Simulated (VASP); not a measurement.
# TiRe (Pm-3m) in VASP: a series of runs, part 2 of 2

VASP 6.6.1.

**4. Single point, PBEsol, collinear spin, zero start**

Input file INCAR:

```
SYSTEM = TiRe
PREC = Accurate ; ENCUT = 520
EDIFF = 1E-7 ; ISMEAR = -1
SIGMA = 0.1 ; LREAL = .FALSE.
LASPH = .TRUE. ; NELM = 150
ALGO = Normal ; ISIF = 2
LWAVE = .FALSE. ; LCHARG = .FALSE.
ISPIN = 2 ; MAGMOM = 0 0
LORBIT = 11 ; NUPDOWN = 0.0
LMAXMIX = 4 ; GGA = PS
NBANDS = 20
```

Input file KPOINTS:

```
Automatic mesh
0
G
  11 11 11
  0 0 0
```

Input file POSCAR:

```
TiRe
1.0
    3.1180000000      0.0000000000      0.0000000000
    0.0000000000      3.1180000000      0.0000000000
    0.0000000000      0.0000000000      3.1180000000
Ti Re
1 1
Direct
    0.5000000000      0.5000000000      0.5000000000
    0.0000000000      0.0000000000      0.0000000000
```

Potentials or basis: VASP PAW PBE potentials, release 64 (Ti_sv, Re).

On the command line:

```console
$ cat potpaw_PBE.64/Ti_sv/POTCAR potpaw_PBE.64/Re/POTCAR > POTCAR
$ mpirun -np 1 vasp_std > vasp.out
```

OUTCAR:

```text
SYSTEM = TiRe
   PREC = Accurate
   ENCUT = 520
   EDIFF = 1E-7
   ISMEAR = -1
   LREAL = .FALSE.
   LASPH = .TRUE.
   NELM = 150
   ISIF = 2
   ISPIN = 2
   LORBIT = 11
   NUPDOWN = 0.0
   GGA = PS

 ion  position               nearest neighbor table
   1  0.500  0.500  0.500-   2 2.70   2 2.70   2 2.70   2 2.70   2 2.70   2 2.70   2 2.70   2 2.70

   2  0.000  0.000  0.000-   1 2.70   1 2.70   1 2.70   1 2.70   1 2.70   1 2.70   1 2.70   1 2.70

  LATTYP: Found a simple cubic cell.
 ALAT       =     3.1180000000

  Lattice vectors:

 A1 = (   3.1180000000,   0.0000000000,   0.0000000000)
 A2 = (   0.0000000000,   3.1180000000,   0.0000000000)
 A3 = (   0.0000000000,   0.0000000000,   3.1180000000)

Analysis of symmetry for initial positions (statically):
=====================================================================
 Subroutine PRICEL returns:
 Original cell was already a primitive cell.

 Routine SETGRP: Setting up the symmetry group for a
 simple cubic supercell.

 Subroutine GETGRP returns: Found 48 space group operations
 (whereof 48 operations were pure point group operations)
 out of a pool of 48 trial point group operations.

The static configuration has the point symmetry O_h .

Analysis of symmetry for dynamics (positions and initial velocities):
=====================================================================
 Subroutine PRICEL returns:
 Original cell was already a primitive cell.

 Routine SETGRP: Setting up the symmetry group for a
 simple cubic supercell.

 Subroutine GETGRP returns: Found 48 space group operations
 (whereof 48 operations were pure point group operations)
 out of a pool of 48 trial point group operations.

The dynamic configuration has the point symmetry O_h .

Analysis of structural, dynamic, and magnetic symmetry:
=====================================================================
 Subroutine PRICEL returns:
 Original cell was already a primitive cell.

 Routine SETGRP: Setting up the symmetry group for a
 simple cubic supercell.

 Subroutine GETGRP returns: Found 48 space group operations
 (whereof 48 operations were pure point group operations)
[... 148 lines left out ...]
  free energy    TOTEN  =       -22.51831605 eV

  energy without entropy =      -22.45974544  energy(sigma->0) =      -22.48903074

 E-fermi :   7.9858     XC(G=0): -13.0053

 val. band max:        7.9837178469   @ k =   0.2727   0.1818   0.0909
 cond. band min:       8.0119798366   @ k =   0.3636   0.1818   0.0000
 fundamental gap:      0.0282619897
 Fermi energy:         7.9858386630

 spin component 1

 k-point     1 :       0.0000    0.0000    0.0000
  band No.  band energies     occupation
      1     -47.8699      1.00000
      2     -24.1390      1.00000
      3     -24.1390      1.00000
      4     -24.1390      1.00000
      5       0.3469      1.00000
      6       3.8433      1.00000
[... 541 lines left out ...]
     19      24.6893      0.00000
     20      25.9927      0.00000

 [... further k-points ...]

 spin component 2

 k-point     1 :       0.0000    0.0000    0.0000
  band No.  band energies     occupation
      1     -47.8698      1.00000
      2     -24.1390      1.00000
      3     -24.1390      1.00000
      4     -24.1390      1.00000
      5       0.3469      1.00000
      6       3.8433      1.00000
[... 541 lines left out ...]
     19      24.6893      0.00000
     20      25.9927      0.00000

 [... further k-points ...]

------------------------ aborting loop because EDIFF is reached ----------------------------------------

  FORCE on cell =-STRESS in cart. coord.  units (eV):
  Direction    XX          YY          ZZ          XY          YZ          ZX
  --------------------------------------------------------------------------------------
  -------------------------------------------------------------------------------------
  Total       -1.4166888     -1.4166888     -1.4166888      0.0000000     -0.0000000      0.0000000
  in kB      -74.8784289    -74.8784289    -74.8784289      0.0000000     -0.0000000      0.0000000
  external PRESSURE =     -74.8784289 kB  Pullay stress =       0.0000000 kB

 VOLUME and BASIS-vectors are now :
 -----------------------------------------------------------------------------
  energy-cutoff  :      520.00
  volume of cell :       30.31
      direct lattice vectors                 reciprocal lattice vectors
     3.118000000  0.000000000  0.000000000     0.320718409  0.000000000  0.000000000
     0.000000000  3.118000000  0.000000000     0.000000000  0.320718409  0.000000000
     0.000000000  0.000000000  3.118000000     0.000000000  0.000000000  0.320718409

 POSITION                                       TOTAL-FORCE (eV/Angst)
 -----------------------------------------------------------------------------------
      1.55900      1.55900      1.55900         0.000000      0.000000      0.000000
      0.00000      0.00000      0.00000         0.000000      0.000000      0.000000
 -----------------------------------------------------------------------------------
    total drift:                                0.000000      0.000000     -0.000000

  FREE ENERGIE OF THE ION-ELECTRON SYSTEM (eV)
  ---------------------------------------------------
  free  energy   TOTEN  =       -22.5183160515 eV

  energy  without entropy=      -22.4597454357  energy(sigma->0) =      -22.48903074

 total charge

# of ion       s       p       d       tot
------------------------------------------
    1        2.248   6.202   1.961  10.412
    2        0.624   0.500   4.874   5.997
--------------------------------------------------
tot          2.872   6.702   6.835  16.409

 magnetization (x)

# of ion       s       p       d       tot
------------------------------------------
    1        0.000   0.000   0.000   0.000
    2       -0.000   0.000  -0.000  -0.000
--------------------------------------------------
tot         -0.000   0.000  -0.000  -0.000
```

OSZICAR:

```text
N       E                     dE             d eps       ncg     rms          rms(c)
DAV:   1     0.139458543301E+03    0.13946E+03   -0.93716E+03  7176   0.117E+03
DAV:   2    -0.138070243766E+02   -0.15327E+03   -0.14603E+03  7068   0.454E+02
DAV:   3    -0.237047347978E+02   -0.98977E+01   -0.96903E+01  7704   0.854E+01
DAV:   4    -0.244886293363E+02   -0.78389E+00   -0.77934E+00  6564   0.140E+01
DAV:   5    -0.245251121555E+02   -0.36483E-01   -0.36425E-01  6668   0.301E+00    0.275E+01
DAV:   6    -0.231522611014E+02    0.13729E+01   -0.64880E+00  6704   0.252E+01    0.143E+01
DAV:   7    -0.229042740759E+02    0.24799E+00   -0.51774E+00  8284   0.287E+01    0.480E+00
DAV:   8    -0.225294638389E+02    0.37481E+00   -0.12368E+00  7208   0.106E+01    0.125E+00
DAV:   9    -0.225185638249E+02    0.10900E-01   -0.10248E+00  6768   0.277E+00    0.719E-01
DAV:  10    -0.225183462286E+02    0.21760E-03   -0.34421E-03  7240   0.700E-01    0.234E-01
DAV:  11    -0.225184347522E+02   -0.88524E-04   -0.47988E-04  5888   0.235E-01    0.106E-01
DAV:  12    -0.225183217438E+02    0.11301E-03   -0.18672E-04  6816   0.116E-01    0.200E-02
DAV:  13    -0.225183157388E+02    0.60051E-05   -0.13154E-05  7272   0.247E-02    0.708E-03
DAV:  14    -0.225183160937E+02   -0.35490E-06   -0.14161E-06  6848   0.133E-02    0.450E-03
DAV:  15    -0.225183160515E+02    0.42177E-07   -0.38892E-07  4488   0.607E-03
   1 F= -.22518316E+02 E0= -.22489031E+02  d E =-.585706E-01  mag=    -0.0000
```

It took 44 s on 1 thread of Intel Xeon Platinum 8488C (Sapphire Rapids), shared host; peak memory 0.18 GiB.

What came out:

```yaml
Free_energy: -22.5183 eV
Pressure: -7.5 GPa
Net_moment: 0.00 μB per cell
Valence_electrons_inside_the_program's_atomic_spheres: Ti 10.41; Re 6.00
```

Caveat: the cell stands under tension; the PAW data sets were made with another functional, which shifts forces and pressure a little; spin-orbit coupling is left out, which moves the levels of the heavy elements; the total moment is fixed, so each spin has its own Fermi level.

**5. Single point, PBEsol, collinear spin**

Input file INCAR:

```
ALGO     = Normal         # electronic algorithm
EDIFF    = 1E-7           # SCF threshold, eV
ENCUT    = 520            # plane-wave cutoff, eV
GGA      = PS             # functional
ISIF     = 2              # what is computed and relaxed
ISMEAR   = -1             # smearing method
ISPIN    = 2              # spin polarisation
LASPH    = T              # aspherical terms in the spheres
LCHARG   = F              # write CHGCAR
LMAXMIX  = 4              # l up to which the mixer works
LORBIT   = 11             # projections on sites
LREAL    = F              # projectors in reciprocal space
LWAVE    = F              # write WAVECAR
MAGMOM   = 1 1.5          # initial moments
NBANDS   = 20             # bands
NELM     = 150            # most SCF steps
PREC     = Accurate       # precision mode
SIGMA    = 0.1            # smearing width, eV
```

Input file KPOINTS:

```
k-points
0
Gamma
  11 11 11
```

POSCAR is that of step 4.

Potentials or basis: VASP PAW PBE potentials, release 64 (Ti_sv, Re).

On the command line:

```console
$ cat potpaw_PBE.64/Ti_sv/POTCAR potpaw_PBE.64/Re/POTCAR > POTCAR
$ mpirun -np 1 vasp_std > vasp.out
```

OUTCAR:

```text
EDIFF = 1E-7
   ENCUT = 520
   GGA = PS
   ISIF = 2
   ISMEAR = -1
   ISPIN = 2
   LASPH = T
   LORBIT = 11
   LREAL = F
   NELM = 150
   PREC = Accurate

 ion  position               nearest neighbor table
   1  0.500  0.500  0.500-   2 2.70   2 2.70   2 2.70   2 2.70   2 2.70   2 2.70   2 2.70   2 2.70

   2  0.000  0.000  0.000-   1 2.70   1 2.70   1 2.70   1 2.70   1 2.70   1 2.70   1 2.70   1 2.70

  LATTYP: Found a simple cubic cell.
 ALAT       =     3.1180000000

  Lattice vectors:

 A1 = (   3.1180000000,   0.0000000000,   0.0000000000)
 A2 = (   0.0000000000,   3.1180000000,   0.0000000000)
[... 1320 lines left out ...]

 VOLUME and BASIS-vectors are now :
 -----------------------------------------------------------------------------
  energy-cutoff  :      520.00
  volume of cell :       30.31
      direct lattice vectors                 reciprocal lattice vectors
     3.118000000  0.000000000  0.000000000     0.320718409  0.000000000  0.000000000
     0.000000000  3.118000000  0.000000000     0.000000000  0.320718409  0.000000000
     0.000000000  0.000000000  3.118000000     0.000000000  0.000000000  0.320718409

 POSITION                                       TOTAL-FORCE (eV/Angst)
 -----------------------------------------------------------------------------------
      1.55900      1.55900      1.55900         0.000000      0.000000      0.000000
      0.00000      0.00000      0.00000         0.000000      0.000000      0.000000
 -----------------------------------------------------------------------------------
    total drift:                                0.000000      0.000000     -0.000000

  FREE ENERGIE OF THE ION-ELECTRON SYSTEM (eV)
  ---------------------------------------------------
  free  energy   TOTEN  =       -22.5183159904 eV

  energy  without entropy=      -22.4597456313  energy(sigma->0) =      -22.48903081

 total charge

# of ion       s       p       d       tot
------------------------------------------
    1        2.248   6.202   1.961  10.412
    2        0.624   0.500   4.874   5.997
--------------------------------------------------
tot          2.872   6.702   6.835  16.409

 magnetization (x)

# of ion       s       p       d       tot
------------------------------------------
    1       -0.000   0.000   0.000   0.000
    2        0.000   0.000   0.000   0.000
--------------------------------------------------
tot         -0.000   0.000   0.000   0.000
```

Wall time 44 s (1 thread of Intel Xeon Platinum 8488C (Sapphire Rapids), shared host); peak memory 0.19 GiB.

Results:

* Free energy: -22.5183 eV
* Pressure: -7.5 GPa
* Net moment: 0.00 μB per cell
* Valence electrons inside the program's atomic spheres: Ti 10.41; Re 6.00

Levels at points of the mesh, in eV from the Fermi level:
Spin up:
| k point | band 6 | band 7 | band 8 | band 9 | band 10 | band 11 | band 12 | band 13 | band 14 | band 15 |
| --- | --- | --- | --- | --- | --- | --- | --- | --- | --- | --- |
| (0.00, 0.00, 0.00) | -4.14 | -4.14 | -0.01 | -0.01 | -0.01 | 2.91 | 2.91 | 4.77 | 4.77 | 4.77 |
Spin down:
| k point | band 8 | band 9 | band 10 | band 11 | band 12 | band 13 |
| --- | --- | --- | --- | --- | --- | --- |
| (0.00, 0.00, 0.00) | -0.01 | -0.01 | -0.01 | 2.91 | 2.91 | 4.77 |

Caveat: the cell stands under tension; the PAW data sets were made with another functional, which shifts forces and pressure a little; spin-orbit coupling is left out, which moves the levels of the heavy elements.

**6. Overview**

| spin | fixed moment (μB) | gap on the mesh (eV) | pressure (GPa) | moment (μB) |
| --- | --- | --- | --- | --- |
| off | - | none | -7.4 | - |
| collinear, zero start | 0.0 | - | -7.5 | 0.00 |
| collinear | - | none | -7.5 | 0.00 |

Alike in all rows: task single point; level PBEsol; potentials or basis VASP PAW PBE potentials, release 64 (Ti_sv, Re); cell as given; k mesh 11 × 11 × 11; cutoff (eV) 520; smearing fermi-dirac 0.1 eV.

Caveats: the cell stands under tension; the PAW data sets were made with another functional, which shifts forces and pressure a little; spin-orbit coupling is left out, which moves the levels of the heavy elements; the total moment is fixed, so each spin has its own Fermi level (at least some runs).

Absolute energies hang on the potentials; compare differences alone.

The gap in the log of VASP goes by the Fermi energy; the results here count the filled bands.